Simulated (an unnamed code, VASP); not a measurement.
# Al36O53 (amorphous Al2O3 at 2.62 g/cm^3): VASP beside the unnamed code

One calculation is typed for both programs; each brings its own data sets. How far apart do they land? The structure shown is the start of the unnamed-code relaxation below; VASP solves that cell, so the two are compared at the walk's first step.

Calculated with the unnamed code; plane waves, with VASP 6.6.1 beside it; PBE.

### Step 1. Set-up

The cell holds 89 atoms: 36 Al and 53 O. Cell: a = 10.513 Å, b = 10.513 Å, c = 10.513 Å, α = 90.0°, β = 90.0°, γ = 90.0°. It derives from Al2O3 (amorphous Al2O3 at 2.62 g/cm^3). As first built, before any earlier steps moved the atoms or strained the cell (in the runner's words): 90 atoms (36 Al, 54 O) placed at random at 2.62 g/cm^3, melted at 5000 K for 10 ps at fixed volume with the Morse and Coulomb pair potential with partial charges (Pedone, Malavasi, Menziani, Cormack and Segre, J. Phys. Chem. B 110, 11780 (2006)). Quenched from 5000 K to 300 K at 50 K/ps and fixed volume, held 5 ps, then minimised at fixed cell. Nearest the centre at fractional (0.779, 0.029, 0.120): Al25 at 1.77 Å, Al36 at 2.00 Å, Al20 at 2.04 Å, Al16 at 2.08 Å, O61 at 2.43 Å, O77 at 2.52 Å, O64 at 2.56 Å, O37 at 2.70 Å.

### Step 2. The unnamed code: relaxation, PBE

The unnamed code runs on its default PAW (the set named soft_2) files.

The two programs are compared at the cell with which this relaxation starts, whose forces are those of its first step.

Contents of input.yaml:

```yaml
crystal:
  lattice:
    - [10.5128, 0.0, 0.0]
    - [0.0, 10.5128, 0.0]
    - [0.0, 0.0, 10.5128]
  atoms:
    - { symbol: Al, position: [0.22429, 0.52418, 0.62934] }
    - { symbol: Al, position: [0.41579, 0.88489, 0.38547] }
    - { symbol: Al, position: [0.66212, 0.56005, 0.25651] }
    - { symbol: Al, position: [0.47007, 0.43967, 0.46688] }
    - { symbol: Al, position: [0.73734, 0.54866, 0.53842] }
    - { symbol: Al, position: [0.16016, 0.94636, 0.56865] }
    - { symbol: Al, position: [0.46792, 0.72051, 0.12754] }
    - { symbol: Al, position: [0.52591, 0.17203, 0.33914] }
    - { symbol: Al, position: [0.15032, 0.47882, 0.08554] }
    - { symbol: Al, position: [0.07204, 0.73779, 0.75452] }
    - { symbol: Al, position: [0.26514, 0.62279, 0.33643] }
    - { symbol: Al, position: [0.97216, 0.4027, 0.51604] }
    - { symbol: Al, position: [0.15119, 0.99932, 0.87957] }
    - { symbol: Al, position: [0.06136, 0.16468, 0.39621] }
    - { symbol: Al, position: [0.74375, 0.41306, 0.03008] }
    - { symbol: Al, position: [0.76675, 0.10618, 0.30094] }
    - { symbol: Al, position: [0.72338, 0.8182, 0.45372] }
    - { symbol: Al, position: [0.29854, 0.32011, 0.25223] }
    - { symbol: Al, position: [0.39024, 0.14536, 0.99076] }
    - { symbol: Al, position: [0.66587, 0.17115, 0.05099] }
    - { symbol: Al, position: [0.58102, 0.90286, 0.93056] }
    - { symbol: Al, position: [0.01564, 0.68015, 0.48392] }
    - { symbol: Al, position: [0.68835, 0.26587, 0.5815] }
    - { symbol: Al, position: [0.45778, 0.84641, 0.63157] }
    - { symbol: Al, position: [0.86971, 0.96394, 0.99361] }
    - { symbol: Al, position: [0.69087, 0.00524, 0.71923] }
    - { symbol: Al, position: [0.98295, 0.2385, 0.96621] }
    - { symbol: Al, position: [0.24133, 0.66104, 0.93031] }
    - { symbol: Al, position: [0.53951, 0.62843, 0.78296] }
    - { symbol: Al, position: [0.43447, 0.39815, 0.9874] }
    - { symbol: Al, position: [0.42569, 0.35152, 0.73765] }
    - { symbol: Al, position: [0.92081, 0.66676, 0.98425] }
    - { symbol: Al, position: [0.76011, 0.75038, 0.75266] }
    - { symbol: Al, position: [0.92179, 0.3591, 0.2376] }
    - { symbol: Al, position: [0.13736, 0.2344, 0.69607] }
    - { symbol: Al, position: [0.7385, 0.85461, 0.18521] }
    - { symbol: O, position: [0.81809, 0.25506, 0.00563] }
    - { symbol: O, position: [0.12472, 0.69845, 0.36564] }
    - { symbol: O, position: [0.26781, 0.04371, 0.97992] }
    - { symbol: O, position: [0.16235, 0.05931, 0.70991] }
    - { symbol: O, position: [0.815, 0.54393, 0.96833] }
    - { symbol: O, position: [0.37987, 0.74654, 0.28281] }
    - { symbol: O, position: [0.04969, 0.25774, 0.5494] }
    - { symbol: O, position: [0.4825, 0.48096, 0.83249] }
    - { symbol: O, position: [0.2844, 0.49162, 0.98421] }
    - { symbol: O, position: [0.14604, 0.83187, 0.86909] }
    - { symbol: O, position: [0.26734, 0.36079, 0.66751] }
    - { symbol: O, position: [0.58838, 0.84143, 0.09806] }
    - { symbol: O, position: [0.06891, 0.80132, 0.60124] }
    - { symbol: O, position: [0.32269, 0.89922, 0.5359] }
    - { symbol: O, position: [0.61482, 0.51873, 0.4208] }
    - { symbol: O, position: [0.37612, 0.7366, 0.9904] }
    - { symbol: O, position: [0.17474, 0.23396, 0.30527] }
    - { symbol: O, position: [0.55149, 0.83458, 0.4835] }
    - { symbol: O, position: [0.59725, 0.33611, 0.00947] }
    - { symbol: O, position: [0.08382, 0.62328, 0.02142] }
    - { symbol: O, position: [0.71785, 0.16406, 0.7035] }
    - { symbol: O, position: [0.43892, 0.03494, 0.32671] }
    - { symbol: O, position: [0.53213, 0.35221, 0.60301] }
    - { symbol: O, position: [0.71129, 0.71883, 0.28903] }
    - { symbol: O, position: [0.63871, 0.18573, 0.21642] }
    - { symbol: O, position: [0.18999, 0.61546, 0.76883] }
    - { symbol: O, position: [0.90998, 0.19966, 0.30909] }
    - { symbol: O, position: [0.87009, 0.80851, 0.06835] }
    - { symbol: O, position: [0.07973, 0.01234, 0.44541] }
    - { symbol: O, position: [0.9154, 0.72089, 0.81574] }
    - { symbol: O, position: [0.80568, 0.39513, 0.56476] }
    - { symbol: O, position: [0.02992, 0.35472, 0.09657] }
    - { symbol: O, position: [0.32853, 0.53828, 0.48337] }
    - { symbol: O, position: [0.53006, 0.94767, 0.74978] }
    - { symbol: O, position: [0.97218, 0.45288, 0.3609] }
    - { symbol: O, position: [0.62906, 0.74526, 0.86576] }
    - { symbol: O, position: [0.54426, 0.06914, 0.98506] }
    - { symbol: O, position: [0.43365, 0.31632, 0.35913] }
    - { symbol: O, position: [0.84229, 0.67775, 0.49345] }
    - { symbol: O, position: [0.75484, 0.8724, 0.62791] }
    - { symbol: O, position: [0.76693, 0.94064, 0.3417] }
    - { symbol: O, position: [0.75095, 0.95272, 0.87266] }
    - { symbol: O, position: [0.05936, 0.53681, 0.57834] }
    - { symbol: O, position: [0.68232, 0.61101, 0.6815] }
    - { symbol: O, position: [0.6644, 0.17276, 0.4439] }
    - { symbol: O, position: [0.42377, 0.69669, 0.68917] }
    - { symbol: O, position: [0.05943, 0.28533, 0.83016] }
    - { symbol: O, position: [0.00163, 0.06075, 0.95295] }
    - { symbol: O, position: [0.39839, 0.2582, 0.86712] }
    - { symbol: O, position: [0.77162, 0.43814, 0.19962] }
    - { symbol: O, position: [0.24267, 0.48574, 0.23352] }
    - { symbol: O, position: [0.36983, 0.27606, 0.10557] }
    - { symbol: O, position: [0.5338, 0.56572, 0.14938] }
kpoints:
  mp_grid: { grid: [1, 1, 1] }
hamiltonian:
  xc: pbe
scf:
  occupations: { method: fermi_dirac, width: 0.025 }
output:
  forces: true
  eigenvalues: true
relax:
  f_tol: 0.05
  max_steps: 90
```

Command:

```sh
dft run input.yaml --threads 4 --pin off --max-ram 8192MiB --backend cpu --events-out ev --progress --plain --runs-dir out
```

Numbers of over 12 decimals in the logs are rounded to 6 here.

Output:

```text
Engine: dft, x86_64-unknown-linux-gnu
Pseudopotentials: kind: paw
Pseudopotential: Al, paw, valence charge 3, recommended cutoff 420 eV (normal), Al.paw
Pseudopotential: O, paw, valence charge 6, recommended cutoff 420 eV (normal), O.paw
Functional definition: PBE
  parameter kappa = 0.804
  parameter beta = 0.066725
  exchange = pbe_x(kappa = kappa, mu = beta*pi^2/3)
  correlation = pbe_c(beta = beta)
Crystal: 89 atoms, lattice volume = 1161.864 Å³
Basis set: ecut = 420 eV, 22743 PW (Γ), exchange–correlation on 144×144×144 points (8 copies of the dense FFT grid, shifted against one another)
Bands: 302, of which v1, the nominal top of the filled ones, is band 213 counted from 1 (212 counted from 0)
Symmetry: 1 space group operations
Space group: P1 (ITA 1), of the structure as read, at distance tolerance 1.1e-4 Å
k-points: 1
Non-local potential: Al, projectors of the file, l = 0: 2, l = 1: 2, l = 2: 1
Non-local potential: O, projectors of the file, l = 0: 2, l = 1: 2, l = 2: 1
PAW form: soft (Blöchl's): semilocal exchange-correlation on the pseudo side does not see the compensation charge
PAW one-centre angular grid: Al, 110 points (default); XC on 64 Gauss nodes
PAW one-centre angular grid: O, 110 points (default); XC on 64 Gauss nodes
Initial density: superposition of atomic densities (neutral atoms: chi_scale 0, normalization atom), corrected by the library's trained network
Initial wavefunctions: pseudopotential atomic-orbital guess
Functional: x = pbe(κ = 0.804, μ = 0.219515), c = pbe(β = 0.066725)
SCF iter   1: F=—  HF=-49541.625655 eV  |F-HF|=—  |Δ(HF+E_count)|=         —  Δρ=2.81e-3  dr2=2.60e-1  ethr=1.77e-3  ⟨swp⟩=6.0  Hψ=1349  notcnv=0  defer=37
preconditioner: auto → Resta (q_TF=auto, 2.308 Å⁻¹)  ε∞=3.3  [insulator: Δε(μ)=2.272 eV  Ē_g=14.897 eV  σ=0.025 eV  W_gap=1.00  n_scr=250 (ndim 8)  ℏωp=22.5 eV  f_vac=0.098  D(μ)=0.00/eV (n_scr^D=0)  ε∞_Penn≈3.3]
SCF iter   2: F=—  HF=-49541.574681 eV  |F-HF|=—  |Δ(HF+E_count)|=   5.10e-2  Δρ=1.62e-3  dr2=6.74e-2  ethr=6.10e-5  ⟨swp⟩=2.0  Hψ=447  notcnv=0  defer=82
SCF iter   3: F=—  HF=-49541.564395 eV  |F-HF|=—  |Δ(HF+E_count)|=   1.03e-2  Δρ=9.88e-4  dr2=1.56e-2  ethr=1.58e-5  ⟨swp⟩=2.0  Hψ=396  notcnv=0  defer=82
SCF iter   4: F=—  HF=-49541.562128 eV  |F-HF|=—  |Δ(HF+E_count)|=   2.27e-3  Δρ=2.98e-4  dr2=1.33e-3  ethr=3.67e-6  ⟨swp⟩=3.0  Hψ=526  notcnv=0  defer=81
SCF iter   5: F=—  HF=-49541.562118 eV  |F-HF|=—  |Δ(HF+E_count)|=   9.55e-6  Δρ=2.00e-4  dr2=3.79e-4  ethr=3.13e-7  ⟨swp⟩=2.0  Hψ=390  notcnv=0  defer=81
SCF iter   6: F=-49541.562064 eV  HF=-49541.562058 eV  |F-HF|=6.54e-6  |Δ(HF+E_count)|=   6.05e-5  Δρ=4.50e-5  dr2=2.59e-5  ethr=1.47e-8  ⟨swp⟩=14.0  Hψ=1814  notcnv=0
SCF 1 converged in 6 iterations: F = -49541.562064 eV  dr2 = 2.59e-5
  greatest PAW one-centre occupation: 0.865 electrons in one spin orbital (limit 2), on the O atom at site 60 (counted from 0), in its partial waves of l = 0
relax step   1: F+E_penalty+E_count = -49541.56206423 eV  Δ(F+E_penalty+E_count) = +0.000e0 eV  max|allowed force component| = 8.798e-1 eV/Å  Δτ_max = 0.0000 Å  (6 SCF iters, dr2 threshold 6.25e-5 eV, accepted)
Initial density: handed on by an earlier stage of this run
Initial wavefunctions: those handed on with the density
iter 1 solved again at ethr=1.92e-5 eV; its pass at ethr=3.10e-3 eV (dr2=8.17e-2 eV) is discarded
SCF iter   1: F=—  HF=-49541.822590 eV  |F-HF|=—  |Δ(HF+E_count)|=         —  Δρ=2.76e-3  dr2=8.27e-2  ethr=1.92e-5  ⟨swp⟩=2.0  Hψ=994  notcnv=0  defer=81
preconditioner: auto → Resta (q_TF=auto, 2.308 Å⁻¹)  ε∞=3.3  [insulator: Δε(μ)=2.045 eV  Ē_g=14.902 eV  σ=0.025 eV  W_gap=1.00  n_scr=250 (ndim 8)  ℏωp=22.5 eV  f_vac=0.098  D(μ)=0.00/eV (n_scr^D=0)  ε∞_Penn≈3.3]
SCF iter   2: F=—  HF=-49541.811502 eV  |F-HF|=—  |Δ(HF+E_count)|=   1.11e-2  Δρ=1.49e-3  dr2=2.24e-2  ethr=1.92e-5  ⟨swp⟩=2.0  Hψ=382  notcnv=0  defer=81
SCF iter   3: F=—  HF=-49541.812491 eV  |F-HF|=—  |Δ(HF+E_count)|=   9.89e-4  Δρ=6.08e-4  dr2=3.41e-3  ethr=5.26e-6  ⟨swp⟩=2.0  Hψ=428  notcnv=0  defer=81
SCF iter   4: F=—  HF=-49541.811959 eV  |F-HF|=—  |Δ(HF+E_count)|=   5.33e-4  Δρ=1.47e-4  dr2=2.48e-4  ethr=8.01e-7  ⟨swp⟩=2.0  Hψ=431  notcnv=0  defer=81
SCF iter   5: F=-49541.812049 eV  HF=-49541.812046 eV  |F-HF|=2.93e-6  |Δ(HF+E_count)|=   8.73e-5  Δρ=4.55e-5  dr2=2.53e-5  ethr=1.14e-8  ⟨swp⟩=12.0  Hψ=1572  notcnv=0
SCF 2 converged in 5 iterations: F = -49541.812049 eV  dr2 = 2.53e-5
  greatest PAW one-centre occupation: 0.864 electrons in one spin orbital (limit 2), on the O atom at site 60 (counted from 0), in its partial waves of l = 0
relax step   2: F+E_penalty+E_count = -49541.81204906 eV  Δ(F+E_penalty+E_count) = -2.500e-1 eV  max|allowed force component| = 5.790e-1 eV/Å  Δτ_max = 0.1559 Å  (5 SCF iters, dr2 threshold 4.84e-5 eV, accepted)
[... from here the SCF lines of each step are left out ...]
[...]
--- Relaxed structure (12 steps of the walk, 10 accepted, 0 SCFs on fresh bases) ---
  F+E_penalty+E_count = -49542.02525892 eV   max|allowed force component| = 4.644e-2 eV/Å
  atoms:
    - { symbol: Al, position: [0.226014, 0.525272, 0.629655] }
    - { symbol: Al, position: [0.414612, 0.885906, 0.383416] }
    - { symbol: Al, position: [0.661952, 0.557868, 0.259576] }
    - { symbol: Al, position: [0.471017, 0.439486, 0.465754] }
    - { symbol: Al, position: [0.739674, 0.551533, 0.541519] }
    - { symbol: Al, position: [0.159996, 0.946294, 0.570001] }
    - { symbol: Al, position: [0.466865, 0.719434, 0.128351] }
    - { symbol: Al, position: [0.528480, 0.171240, 0.330453] }
    - { symbol: Al, position: [0.150722, 0.479512, 0.085121] }
    - { symbol: Al, position: [0.070981, 0.736628, 0.755298] }
    - { symbol: Al, position: [0.265101, 0.622510, 0.336206] }
    - { symbol: Al, position: [0.973230, 0.403534, 0.517394] }
    - { symbol: Al, position: [0.146461, 0.998417, 0.881202] }
    - { symbol: Al, position: [0.065284, 0.165503, 0.398696] }
    - { symbol: Al, position: [0.742140, 0.415651, 0.033786] }
    - { symbol: Al, position: [0.769883, 0.109861, 0.317705] }
    - { symbol: Al, position: [0.724146, 0.817809, 0.451582] }
    - { symbol: Al, position: [0.300726, 0.320937, 0.251423] }
    - { symbol: Al, position: [0.387949, 0.143739, 0.989301] }
    - { symbol: Al, position: [0.668262, 0.170358, 0.041792] }
    - { symbol: Al, position: [0.577940, 0.900326, 0.930220] }
    - { symbol: Al, position: [0.016675, 0.681203, 0.484547] }
    - { symbol: Al, position: [0.687370, 0.268900, 0.583372] }
    - { symbol: Al, position: [0.456829, 0.842815, 0.628174] }
[...]
- { symbol: Al, position: [0.540807, 0.626276, 0.780034] }
    - { symbol: Al, position: [0.433536, 0.396530, 0.985965] }
    - { symbol: Al, position: [0.425113, 0.350965, 0.736916] }
    - { symbol: Al, position: [0.921282, 0.671490, 0.986388] }
    - { symbol: Al, position: [0.759061, 0.760737, 0.759814] }
    - { symbol: Al, position: [0.922441, 0.358639, 0.237705] }
    - { symbol: Al, position: [0.138032, 0.234520, 0.697464] }
    - { symbol: Al, position: [0.737744, 0.846529, 0.183685] }
    - { symbol: O, position: [0.819628, 0.261193, 0.00430141] }
    - { symbol: O, position: [0.124982, 0.698532, 0.365520] }
    - { symbol: O, position: [0.263444, 0.044685, 0.980806] }
    - { symbol: O, position: [0.161568, 0.059097, 0.710863] }
    - { symbol: O, position: [0.812491, 0.550526, 0.980250] }
    - { symbol: O, position: [0.378926, 0.746622, 0.282515] }
    - { symbol: O, position: [0.050131, 0.258107, 0.550934] }
    - { symbol: O, position: [0.484195, 0.479100, 0.831788] }
    - { symbol: O, position: [0.285037, 0.492122, 0.984055] }
    - { symbol: O, position: [0.146407, 0.830764, 0.869480] }
    - { symbol: O, position: [0.267689, 0.361141, 0.667226] }
    - { symbol: O, position: [0.587004, 0.842053, 0.099735] }
    - { symbol: O, position: [0.069223, 0.801374, 0.602242] }
    - { symbol: O, position: [0.321850, 0.898119, 0.534084] }
    - { symbol: O, position: [0.616294, 0.519630, 0.424289] }
    - { symbol: O, position: [0.374911, 0.738233, 0.992153] }
    - { symbol: O, position: [0.180383, 0.233471, 0.309552] }
    - { symbol: O, position: [0.551321, 0.835564, 0.479879] }
    - { symbol: O, position: [0.596715, 0.334993, 0.011822] }
    - { symbol: O, position: [0.084062, 0.624452, 0.022664] }
    - { symbol: O, position: [0.713926, 0.163262, 0.702772] }
    - { symbol: O, position: [0.438625, 0.036093, 0.324828] }
    - { symbol: O, position: [0.531130, 0.351603, 0.602349] }
    - { symbol: O, position: [0.711543, 0.716741, 0.290781] }
[...]
- { symbol: O, position: [0.424403, 0.691554, 0.683819] }
    - { symbol: O, position: [0.061124, 0.287840, 0.830957] }
    - { symbol: O, position: [-0.00269839, 0.062373, 0.951950] }
    - { symbol: O, position: [0.397953, 0.257599, 0.866575] }
    - { symbol: O, position: [0.768785, 0.433022, 0.204805] }
    - { symbol: O, position: [0.243658, 0.485735, 0.232780] }
    - { symbol: O, position: [0.370518, 0.274217, 0.104917] }
    - { symbol: O, position: [0.534413, 0.565424, 0.151913] }
```

Wall time 45 s (4 threads of AMD EPYC 9B45 (Zen 5), shared host); peak memory 1.3 GiB.

[end of part 1 of 3]

[Lines on the potential files, build, host, timing and source positions are cut from VASP's logs without a mark.]

[Logs are printed without paths, hosts, clocks, repeated set-up lines and the standing remarks that a program may print on its own settings, such as how far it seeks lower states.]

[Hosts, paths, dates, database ids (printed as entryN), source tags and the programs' standing remarks are cut or masked in the printed files.]

[VASP runs that did not converge can be left out without a line of their own.]
